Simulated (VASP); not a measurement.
# CaPd5 (P6/mmm) in VASP: single point with PBE+D3(BJ)

Aim: the single point of CaPd5 with PBE+D3(BJ).

All numbers are computed with VASP 6.6.1; they aren't measurements. Logs are shortened: lines on timing, memory, paths and dates and some standing lists are left out, and cuts for length are marked.

### Step 1. The cell of the first run

Symmetry: P6/mmm, No. 191, hexagonal system. Conventional cell: a = 5.267 Å, b = 5.267 Å, c = 4.414 Å, α = 90.00°, β = 90.00°, γ = 120.00°. Within 4.0 Å of Ca (site symmetry 6/mmm) lie 18 Pd at 3.04 to 3.44 Å. Pd (site symmetry -6m2) has 9 Pd at 2.68 to 3.04 Å and 3 Ca at 3.04 Å within 3.5 Å. Within 3.5 Å of Pd (site symmetry mmm) lie 8 Pd at 2.63 to 2.68 Å and 4 Ca at 3.44 Å.

### Step 2. Single point, PBE+D3(BJ)

INCAR

```
SYSTEM = CaPd5
  ALGO = Fast
  EDIFF = 1E-6
  ENCUT = 520
  GGA = PE
  ISIF = 2
  ISMEAR = 0
  IVDW = 12
  LASPH = .TRUE.
  LCHARG = .FALSE.
  LREAL = .FALSE.
  LWAVE = .FALSE.
  NBANDS = 39
  NELM = 100
  PREC = Accurate
  SIGMA = 0.1
```

KPOINTS

```
k-points
0
G
  12 12 8
  0 0 0
```

POSCAR

```
CaPd5
1.0
    5.2674004226      0.0000000000      0.0000000000
   -2.6337002113      4.5617025779      0.0000000000
    0.0000000000      0.0000000000      4.4144266650
Ca Pd
1 5
Direct
    0.0000000000      0.0000000000      0.0000000000
    0.3333333333      0.6666666667      0.0000000000
    0.6666666667      0.3333333333      0.0000000000
    0.5000000000      0.0000000000      0.5000000000
    0.5000000000      0.5000000000      0.5000000000
    0.0000000000      0.5000000000      0.5000000000
```

Potentials or basis: VASP PAW PBE potentials, release 64 (Ca_sv, Pd).

On the command line:

```bash
cat potpaw_PBE.64/Ca_sv/POTCAR potpaw_PBE.64/Pd/POTCAR > POTCAR
mpirun -np 1 vasp_std > vasp.out
```

OUTCAR:

```text
SYSTEM = CaPd5
   EDIFF = 1E-6
   ENCUT = 520
   GGA = PE
   ISIF = 2
   ISMEAR = 0
   IVDW = 12
   LASPH = .TRUE.
   LREAL = .FALSE.
   NELM = 100
   PREC = Accurate
 IVDW          = 12

 ion  position               nearest neighbor table
   1  0.000  0.000  0.000-   2 3.04   3 3.04   3 3.04   2 3.04   3 3.04   2 3.04
   2  0.333  0.667  0.000-   6 2.68   6 2.68   4 2.68   4 2.68   5 2.68   5 2.68   1 3.04   3 3.04
                             3 3.04   1 3.04   1 3.04   3 3.04
   3  0.667  0.333  0.000-   6 2.68   6 2.68   4 2.68   4 2.68   5 2.68   5 2.68   2 3.04   1 3.04
                             2 3.04   1 3.04   1 3.04   2 3.04
   4  0.500  0.000  0.500-   5 2.63   6 2.63   5 2.63   6 2.63   2 2.68   3 2.68   2 2.68   3 2.68

   5  0.500  0.500  0.500-   6 2.63   6 2.63   4 2.63   4 2.63   2 2.68   3 2.68   2 2.68   3 2.68

   6  0.000  0.500  0.500-   5 2.63   5 2.63   4 2.63   4 2.63   2 2.68   3 2.68   2 2.68   3 2.68

  LATTYP: Found a hexagonal cell.
 ALAT       =     5.2674004226
 C/A-ratio  =     0.8380655183

  Lattice vectors:

 A1 = (   5.2674004226,   0.0000000000,   0.0000000000)
 A2 = (  -2.6337002113,   4.5617025779,   0.0000000000)
 A3 = (   0.0000000000,   0.0000000000,   4.4144266650)

Analysis of symmetry for initial positions (statically):
=====================================================================
 Subroutine PRICEL returns:
 Original cell was already a primitive cell.

 Routine SETGRP: Setting up the symmetry group for a
 hexagonal supercell.

 Subroutine GETGRP returns: Found 24 space group operations
 (whereof 24 operations were pure point group operations)
 out of a pool of 24 trial point group operations.

The static configuration has the point symmetry D_6h.

Analysis of symmetry for dynamics (positions and initial velocities):
=====================================================================
 Subroutine PRICEL returns:
 Original cell was already a primitive cell.

 Routine SETGRP: Setting up the symmetry group for a
 hexagonal supercell.

 Subroutine GETGRP returns: Found 24 space group operations
 (whereof 24 operations were pure point group operations)
 out of a pool of 24 trial point group operations.

The dynamic configuration has the point symmetry D_6h.

 Subroutine INISYM returns: Found 24 space group operations
 (whereof 24 operations are pure point group operations),
 and found     1 'primitive' translations

----------------------------------------------------------------------------------------

                                     Primitive cell

  volume of cell :     106.0712

  direct lattice vectors                    reciprocal lattice vectors
     5.267400423  0.000000000  0.000000000     0.189846968  0.109608198  0.000000000
    -2.633700211  4.561702578  0.000000000     0.000000000  0.219216396  0.000000000
     0.000000000  0.000000000  4.414426665     0.000000000  0.000000000  0.226529984

  length of vectors
     5.267400423  5.267400423  4.414426665     0.219216396  0.219216396  0.226529984

  position of ions in fractional coordinates (direct lattice)
     0.000000000  0.000000000  0.000000000
     0.333333333  0.666666667  0.000000000
     0.666666667  0.333333333  0.000000000
     0.500000000  0.000000000  0.500000000
     0.500000000  0.500000000  0.500000000
     0.000000000  0.500000000  0.500000000

  ion indices of the primitive-cell ions
   primitive index   ion index
                 1           1
                 2           2
                 3           3
                 4           4
                 5           5
                 6           6

----------------------------------------------------------------------------------------

 KPOINTS: k-points

Automatic generation of k-mesh.
 Grid dimensions read from file:
 generate k-points for:   12   12    8

 Generating k-lattice:

  Cartesian coordinates                     Fractional coordinates (reciprocal lattice)
     0.015820581  0.009134017  0.000000000     0.083333333  0.000000000  0.000000000
     0.000000000  0.018268033  0.000000000     0.000000000  0.083333333  0.000000000
     0.000000000  0.000000000  0.028316248     0.000000000  0.000000000  0.125000000

  Length of vectors
     0.018268033  0.018268033  0.028316248

  Shift w.r.t. Gamma in fractional coordinates (k-lattice)
     0.000000000  0.000000000  0.000000000

 Subroutine IBZKPT returns following result:
 ===========================================

 Found     95 irreducible k-points:

 Following reciprocal coordinates:
            Coordinates               Weight
  0.000000  0.000000  0.000000      1.000000
  0.083333 -0.000000  0.000000      6.000000
  0.166667 -0.000000  0.000000      6.000000
  0.250000 -0.000000  0.000000      6.000000
  0.333333 -0.000000  0.000000      6.000000
  0.416667 -0.000000  0.000000      6.000000
[... 16 lines left out ...]
  0.250000 -0.000000  0.125000     12.000000
  0.333333 -0.000000  0.125000     12.000000
 [... further k-points ...]
   k-points           NKPTS =     95   k-points in BZ     NKDIM =     95   number of bands    NBANDS=     39
   number of dos      NEDOS =    301   number of ions     NIONS =      6
   total plane-waves  NPLWV =  57600
   dimension x,y,z NGX =    40 NGY =   40 NGZ =   36
   dimension x,y,z NGXF=    80 NGYF=   80 NGZF=   72
   ions per type =               1   5
   NGX,Y,Z   is equivalent  to a cutoff of  12.62, 12.62, 13.56 a.u.
   NGXF,Y,Z  is equivalent  to a cutoff of  25.25, 25.25, 27.11 a.u.
 SYSTEM =  CaPd5
   PREC   = accura    normal or accurate (medium, high low for compatibility)
   ISTART =      0    job   : 0-new  1-cont  2-samecut
   ICHARG =      2    charge: 1-file 2-atom 10-const
   ISPIN  =      1    spin polarized calculation?
   LNONCOLLINEAR =      F non collinear calculations
   LSORBIT =      F    spin-orbit coupling
   LASPH  =      T    aspherical Exc in radial PAW
   ENCUT  =  520.0 eV  38.22 Ry    6.18 a.u.   9.79  9.79  8.21*2*pi/ulx,y,z
   NELM   =    100;   NELMIN=  2; NELMDL= -5     # of ELM steps
   EDIFF  = 0.1E-05   stopping-criterion for ELM
   LREAL  =      F    real-space projection
   EDIFFG = 0.1E-04   stopping-criterion for IOM
   NSW    =      0    number of steps for IOM
   IBRION =     -1    ionic relax: 0-MD 1-quasi-New 2-CG
   NFREE  =      0    steps in history (QN), initial steepest desc. (CG)
   ISIF   =      2    stress and relaxation
   ISYM   =      2    0-nonsym 1-usesym 2-fastsym
   POTIM  = 0.5000    time-step for ionic-motion
   TEBEG  =    0.0;   TEEND  =   0.0 temperature during run
   PSTRESS=    0.0 pullay stress
   NELECT =      60.0000    total number of electrons
   NUPDOWN=      -1.0000    fix difference up-down
   EMIN   =  10.00;   EMAX   =-10.00  energy-range for DOS
   EFERMI =   0.00;   METHOD = LEGACY
   ISMEAR =     0;   SIGMA  =   0.10  broadening in eV -4-tet -1-fermi 0-gaus
   EFERMI_NEDOS =   21; number of points for ismear=-14 and -15
   IALGO  =     68    algorithm
   IMIX   =      4    mixing-type and parameters
     AMIX     =   0.40;   BMIX     =  1.00
     AMIX_MAG =   1.60;   BMIX_MAG =  1.00
  volume/ion in A,a.u.               =      17.68       119.30
  Fermi-wavevector in a.u.,A,eV,Ry     =   1.353919  2.558536 24.940798  1.833097
  Thomas-Fermi vector in A             =   2.481134
   LORBIT       =      0    0 simple, 1 ext, 2 COOP (PROOUT), +10 PAW based schemes
   GGA     = PE    functional components
   LHFCALC =     F    Hartree Fock is set to
   AEXX    =    0.0000 exact exchange contribution
   IVDW    =    12    specifies the selected vdW correction
   LEPSILON=     F    determine dielectric tensor
   LRPA    =     F    only Hartree local field effects (RPA)
 non-spin polarized calculation
 RMM-DIIS sequential band-by-band and
 Gauss-broadening in eV      SIGMA  =   0.10
  energy-cutoff  :      520.00
  volume of cell :      106.07
 maximum number of plane-waves:      2881
 NGX is ok and might be reduce to    40
   NGX = 19   NGY = 19   NGZ = 17

 number of electron      60.0000001 magnetization

 Free energy of the ion-electron system (eV)
  ---------------------------------------------------
  ext. energy  EPLUGINS =         0.00000000
  ---------------------------------------------------
  free energy    TOTEN  =       -30.16782559 eV

  energy without entropy =      -30.13699044  energy(sigma->0) =      -30.15240801

 E-fermi :   7.4277     XC(G=0): -11.7520

 val. band max:        7.4222976688   @ k =   0.1667   0.0833   0.5000
 cond. band min:       7.4291015402   @ k =   0.0000   0.0000   0.3750
 fundamental gap:      0.0068038714
 Fermi energy:         7.4277130418

 k-point     1 :       0.0000    0.0000    0.0000
  band No.  band energies     occupation
      1     -32.9302      2.00000
      2     -13.9715      2.00000
      3     -13.9473      2.00000
      4     -13.9473      2.00000
      5       0.6901      2.00000
      6       2.0752      2.00000
[... 31 lines left out ...]
     38      12.3698      0.00000
     39      12.3698      0.00000

 k-point     2 :       0.0833   -0.0000    0.0000
  band No.  band energies     occupation
      1     -32.9302      2.00000
      2     -13.9715      2.00000
      3     -13.9478      2.00000
      4     -13.9473      2.00000
      5       0.7440      2.00000
      6       2.1199      2.00000
[... 31 lines left out ...]
     38      12.3594      0.00000
     39      12.4304      0.00000

 k-point     3 :       0.1667   -0.0000    0.0000
  band No.  band energies     occupation
      1     -32.9301      2.00000
      2     -13.9717      2.00000
      3     -13.9492      2.00000
      4     -13.9472      2.00000
      5       0.9006      2.00000
      6       2.2500      2.00000
[... 832 lines left out ...]
 k-point    23 :       0.2500   -0.0000    0.1250
  band No.  band energies     occupation
      1     -32.9299      2.00000
      2     -13.9752      2.00000
      3     -13.9506      2.00000
      4     -13.9468      2.00000
      5       1.2617      2.00000
      6       2.5415      2.00000
[... 31 lines left out ...]
     38      12.5313      0.00000
     39      12.8281      0.00000

 k-point    24 :       0.3333   -0.0000    0.1250
  band No.  band energies     occupation
      1     -32.9298      2.00000
      2     -13.9754      2.00000
      3     -13.9523      2.00000
      4     -13.9467      2.00000
      5       1.5457      2.00000
      6       2.7583      2.00000
[... 31 lines left out ...]
     38      12.7321      0.00000
     39      13.2404      0.00000

 [... further k-points ...]

------------------------ aborting loop because EDIFF is reached ----------------------------------------

 Edisp (eV)   -3.29695

 E8    (eV) :    -1.4879

  FORCE on cell =-STRESS in cart. coord.  units (eV):
  Direction    XX          YY          ZZ          XY          YZ          ZX
  --------------------------------------------------------------------------------------
  -------------------------------------------------------------------------------------
  Total      -0.14652    -0.14652    -0.12968    -0.00000     0.00000    -0.00000
  in kB      -2.21315    -2.21315    -1.95873    -0.00000     0.00000    -0.00000
  external pressure =       -2.13 kB  Pullay stress =        0.00 kB

 VOLUME and BASIS-vectors are now :
 -----------------------------------------------------------------------------
  energy-cutoff  :      520.00
  volume of cell :      106.07
      direct lattice vectors                 reciprocal lattice vectors
     5.267400423  0.000000000  0.000000000     0.189846968  0.109608198  0.000000000
    -2.633700211  4.561702578  0.000000000     0.000000000  0.219216396  0.000000000
     0.000000000  0.000000000  4.414426665     0.000000000  0.000000000  0.226529984

 POSITION                                       TOTAL-FORCE (eV/Angst)
 -----------------------------------------------------------------------------------
      0.00000      0.00000      0.00000         0.000000      0.000000      0.000000
     -0.00000      3.04114      0.00000        -0.000000     -0.000000     -0.000000
      2.63370      1.52057      0.00000         0.000000      0.000000      0.000000
      2.63370      0.00000      2.20721         0.000000      0.000000      0.000000
      1.31685      2.28085      2.20721         0.000000      0.000000      0.000000
     -1.31685      2.28085      2.20721         0.000000      0.000000      0.000000
 -----------------------------------------------------------------------------------
    total drift:                               -0.000000     -0.000000     -0.000000

  FREE ENERGIE OF THE ION-ELECTRON SYSTEM (eV)
  ---------------------------------------------------
  free  energy   TOTEN  =       -33.4647768907 eV

  energy  without entropy=      -33.4339417433  energy(sigma->0) =      -33.44935932
```

Wall time 3.4 min (1 thread of Intel Xeon 6975P-C (Granite Rapids), shared host); peak memory 0.46 GiB.

What came out:

```
Free energy                : -33.4648 eV
Pressure                   : -0.2 GPa
Band gap on the k mesh     : zero (bands 30 and 31 overlap by 0.94 eV)
Dispersion energy per atom : -0.549 eV
```
